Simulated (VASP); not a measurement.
# LuSb (I4mm) in VASP: further runs, part 2 of 2

VASP 6.6.1.

## Step 4: Single point, PBEsol (shortest bond scaled by 0.64)

Contents of INCAR:

```
SYSTEM = LuSb
  ALGO = Normal
  EDIFF = 1E-7
  ENCUT = 520
  GGA = PS
  ISIF = 2
  ISMEAR = -1
  LASPH = .True.
  LCHARG = .True.
  LELF = .True.
  LREAL = .False.
  LVHAR = .True.
  LWAVE = .False.
  NBANDS = 22
  NELM = 80
  PREC = Accurate
  SIGMA = 0.05
```

Contents of KPOINTS:

```
k-points
0
Gamma
  9 9 9
  0 0 0
```

Contents of POSCAR:

```
LuSb
1.0
    0.0000000000      3.0393308489      3.0393308489
    3.0393308489      0.0000000000      3.0393308489
    3.0393308489      3.0393308489      0.0000000000
Lu Sb
1 1
Direct
   -0.0900000000     -0.0900000000      0.0900000000
    0.5900000000      0.5900000000      0.4100000000
```

On the command line:

```sh
$ cat potpaw_PBE.64/Lu/POTCAR potpaw_PBE.64/Sb/POTCAR > POTCAR
$ mpirun -np 1 vasp_std > vasp.out
```

It took 79 s on 1 thread of Intel Xeon Platinum 8259CL at 2.50GHz (Skylake/Cascade Lake), shared host; peak memory 0.25 GiB.

It converged, with:

```yaml
Free_energy: -2.2808 eV
Pressure: 50.3 GPa
Largest_force: 31.868 eV/Å
Band_gap_on_the_k_mesh: zero (bands 15 and 16 overlap by 0.58 eV)
```

Forces in eV/Å, atoms in the order of the input:
```
Lu    0.000   0.000  31.868
Sb    0.000   0.000 -31.868
```

Stress tensor (GPa, compression positive):
```
 -7.54   0.00   0.00
  0.00  -7.54   0.00
  0.00   0.00 165.95
```

Levels at points of the mesh, in eV from the Fermi level:
```csv
k point,band 13,band 14,band 15,band 16,band 17,band 18
"(0.00, 0.00, 0.00)",-1.98,-1.98,-0.41,1.23,2.02,2.92
```

Caveat: the cell differs from its parent crystal (shortest bond scaled by 0.64); atoms lie so close that the PAW spheres overlap strongly, which falsifies energies and pressures; the cell stands under pressure; the PAW data sets were made with another functional, which shifts forces and pressure a little; spin-orbit coupling is left out, which moves the levels of the heavy elements.

## Step 5: Single point, PBEsol (shortest bond scaled by 0.58)

Contents of INCAR:

```
SYSTEM = LuSb
ALGO = Normal
EDIFF = 1E-6
ENCUT = 520
GGA = PS
ISIF = 2
ISMEAR = -1
LASPH = .TRUE.
LCHARG = .FALSE.
LREAL = .FALSE.
LWAVE = .FALSE.
NBANDS = 22
NELM = 60
PREC = Accurate
SIGMA = 0.05
```

Contents of KPOINTS:

```
k-points
0
G
  9 9 9
  0 0 0
```

Contents of POSCAR:

```
LuSb
1.0
    0.0000000000      3.0393308489      3.0393308489
    3.0393308489      0.0000000000      3.0393308489
    3.0393308489      3.0393308489      0.0000000000
Lu Sb
1 1
Direct
   -0.1050000000     -0.1050000000      0.1050000000
    0.6050000000      0.6050000000      0.3950000000
```

Potentials or basis: VASP PAW PBE potentials, release 64 (Lu, Sb).

On the command line:

```sh
$ cat potpaw_PBE.64/Lu/POTCAR potpaw_PBE.64/Sb/POTCAR > POTCAR
$ mpirun -np 1 vasp_std > vasp.out
```

OUTCAR:

```text
SYSTEM = LuSb
   EDIFF = 1E-6
   ENCUT = 520
   GGA = PS
   ISIF = 2
   ISMEAR = -1
   LASPH = .TRUE.
   LREAL = .FALSE.
   NELM = 60
   PREC = Accurate

 ion  position               nearest neighbor table
   1  0.895  0.895  0.105-   2 1.76   2 3.30   2 3.30   2 3.30   2 3.30
   2  0.605  0.605  0.395-   1 1.76   1 3.30   1 3.30   1 3.30   1 3.30

 -----------------------------------------------------------------------------
|                                                                             |
|           W    W    AA    RRRRR   N    N  II  N    N   GGGG   !!!           |
|           W    W   A  A   R    R  NN   N  II  NN   N  G    G  !!!           |
|           W    W  A    A  R    R  N N  N  II  N N  N  G       !!!           |
|           W WW W  AAAAAA  RRRRR   N  N N  II  N  N N  G  GGG   !            |
|           WW  WW  A    A  R   R   N   NN  II  N   NN  G    G                |
|           W    W  A    A  R    R  N    N  II  N    N   GGGG   !!!           |
|                                                                             |
|     The distance between some ions is very small. Please check the          |
|     nearest-neighbor list in the OUTCAR file.                               |
|     I HOPE YOU KNOW WHAT YOU ARE DOING!                                     |
|                                                                             |
 -----------------------------------------------------------------------------

  LATTYP: Found a face centered cubic cell.
 ALAT       =     6.0786616978

  Lattice vectors:

 A1 = (   0.0000000000,   3.0393308489,   3.0393308489)
 A2 = (   3.0393308489,   0.0000000000,   3.0393308489)
 A3 = (   3.0393308489,   3.0393308489,   0.0000000000)

Analysis of symmetry for initial positions (statically):
=====================================================================
 Subroutine PRICEL returns:
 Original cell was already a primitive cell.

 Routine SETGRP: Setting up the symmetry group for a
 face centered cubic supercell.

[... 136 lines left out ...]
   IMIX   =      4    mixing-type and parameters
     AMIX     =   0.40;   BMIX     =  1.00
     AMIX_MAG =   1.60;   BMIX_MAG =  1.00
  volume/ion in A,a.u.               =      28.08       189.47
  Fermi-wavevector in a.u.,A,eV,Ry     =   1.328395  2.510303 24.009298  1.764634
  Thomas-Fermi vector in A             =   2.457636
   LORBIT       =      0    0 simple, 1 ext, 2 COOP (PROOUT), +10 PAW based schemes
   GGA     = PS    functional components
   LHFCALC =     F    Hartree Fock is set to
   AEXX    =    0.0000 exact exchange contribution
   IVDW    =     0    specifies the selected vdW correction
   LEPSILON=     F    determine dielectric tensor
   LRPA    =     F    only Hartree local field effects (RPA)
 non-spin polarized calculation
  energy-cutoff  :      520.00
  volume of cell :       56.15
 maximum number of plane-waves:      1528
   NGX = 15   NGY = 15   NGZ = 15

 number of electron      29.9999999 magnetization

 Free energy of the ion-electron system (eV)
  ---------------------------------------------------
  ext. energy  EPLUGINS =         0.00000000
  ---------------------------------------------------
  free energy    TOTEN  =         5.07051681 eV

  energy without entropy =        5.07895594  energy(sigma->0) =        5.07473637

 E-fermi :   4.8948     XC(G=0): -10.1628

 val. band max:        4.8906804951   @ k =   0.4444   0.3333   0.1111
 cond. band min:       4.9066784894   @ k =  -0.2222   0.1111   0.0000
 fundamental gap:      0.0159979943
 Fermi energy:         4.8948148772

 k-point     1 :       0.0000    0.0000    0.0000
  band No.  band energies     occupation
      1     -53.0348      2.00000
      2     -24.9467      2.00000
      3     -23.3028      2.00000
      4     -23.3028      2.00000
      5      -5.3491      2.00000
      6      -2.1729      2.00000
[... 589 lines left out ...]
     21      10.0341      0.00000
     22      12.8273      0.00000

 [... further k-points ...]

------------------------ aborting loop because EDIFF is reached ----------------------------------------

  FORCE on cell =-STRESS in cart. coord.  units (eV):
  Direction    XX          YY          ZZ          XY          YZ          ZX
  --------------------------------------------------------------------------------------
  -------------------------------------------------------------------------------------
  Total       -3.0385354     -3.0385354     81.1780287      0.0000000     -0.0000000      0.0000000
  in kB      -86.6983736    -86.6983736   2316.2485122      0.0000000     -0.0000000      0.0000000
  external PRESSURE =     714.2839216 kB  Pullay stress =       0.0000000 kB

 VOLUME and BASIS-vectors are now :
 -----------------------------------------------------------------------------
  energy-cutoff  :      520.00
  volume of cell :       56.15
      direct lattice vectors                 reciprocal lattice vectors
     0.000000000  3.039330849  3.039330849    -0.164509895  0.164509895  0.164509895
     3.039330849  0.000000000  3.039330849     0.164509895 -0.164509895  0.164509895
     3.039330849  3.039330849  0.000000000     0.164509895  0.164509895 -0.164509895

 POSITION                                       TOTAL-FORCE (eV/Angst)
 -----------------------------------------------------------------------------------
      3.03933      3.03933      5.44040         0.000000      0.000000     48.414316
      3.03933      3.03933      3.67759         0.000000      0.000000    -48.414316
 -----------------------------------------------------------------------------------
    total drift:                                0.000000      0.000000     -0.003879

  FREE ENERGIE OF THE ION-ELECTRON SYSTEM (eV)
  ---------------------------------------------------
  free  energy   TOTEN  =         5.0705168105 eV

  energy  without entropy=        5.0789559369  energy(sigma->0) =        5.07473637
```

stdout:

```text
POSCAR found type information on POSCAR LuSb
 POSCAR found :  2 types and       2 ions
 scaLAPACK will be used
 -----------------------------------------------------------------------------
|                                                                             |
|                                                                             |
|     You enforced a specific xc type in the INCAR file but a different       |
[... 18 lines left out ...]
 -----------------------------------------------------------------------------

 POSCAR, INCAR and KPOINTS ok, starting setup
 FFT: planning ... GRIDC
 FFT: planning ... GRID_SOFT
 FFT: planning ... GRID
 WAVECAR not read
 entering main loop
```

Run time: 58 s. Hardware: 1 thread of Intel Xeon Platinum 8259CL at 2.50GHz (Skylake/Cascade Lake), shared host; peak memory 0.25 GiB.

Results:

| Property | Result |
| --- | --- |
| Free energy | 5.0705 eV |
| Pressure | 71.4 GPa |
| Largest force | 48.414 eV/Å |
| Band gap on the k mesh | zero (bands 15 and 16 overlap by 1.14 eV) |

Forces on the atoms (eV/Å):
```
Lu    0.000   0.000  48.414
Sb    0.000   0.000 -48.414
```

Stress tensor (GPa, compression positive):
```
 -8.67   0.00   0.00
  0.00  -8.67   0.00
  0.00   0.00 231.62
```

Levels at points of the mesh, in eV from the Fermi level:
| k point | band 12 | band 13 | band 14 | band 15 | band 16 | band 17 | band 18 | band 19 |
| --- | --- | --- | --- | --- | --- | --- | --- | --- |
| (0.00, 0.00, 0.00) | -6.23 | -2.66 | -2.66 | -0.16 | 0.83 | 1.64 | 2.59 | 5.26 |

Caveat: the cell differs from its parent crystal (shortest bond scaled by 0.58); atoms lie so close that the PAW spheres overlap strongly, which falsifies energies and pressures; the cell stands under pressure; the PAW data sets were made with another functional, which shifts forces and pressure a little; spin-orbit coupling is left out, which moves the levels of the heavy elements.

## Step 6: The runs side by side

```csv
cell,gap on the mesh (eV),pressure (GPa),largest force (eV/Å)
"as given, shortest bond scaled by 0.94",none,-1.4,0.95
"as given, shortest bond scaled by 0.76",none,14.9,9.73
"as given, shortest bond scaled by 0.64",none,50.3,31.87
"as given, shortest bond scaled by 0.58",none,71.4,48.41
```

Alike in all rows: task single point; level PBEsol; potentials or basis VASP PAW PBE potentials, release 64 (Lu, Sb); no spin polarisation; k mesh 9 × 9 × 9; cutoff (eV) 520; smearing fermi-dirac 0.05 eV.

Caveats: the PAW data sets were made with another functional, which shifts forces and pressure a little; spin-orbit coupling is left out, which moves the levels of the heavy elements; the cell stands under pressure (at least some runs); atoms lie so close that the PAW spheres overlap strongly, which falsifies energies and pressures (at least some runs).

Absolute energies hang on the potentials; compare differences alone.
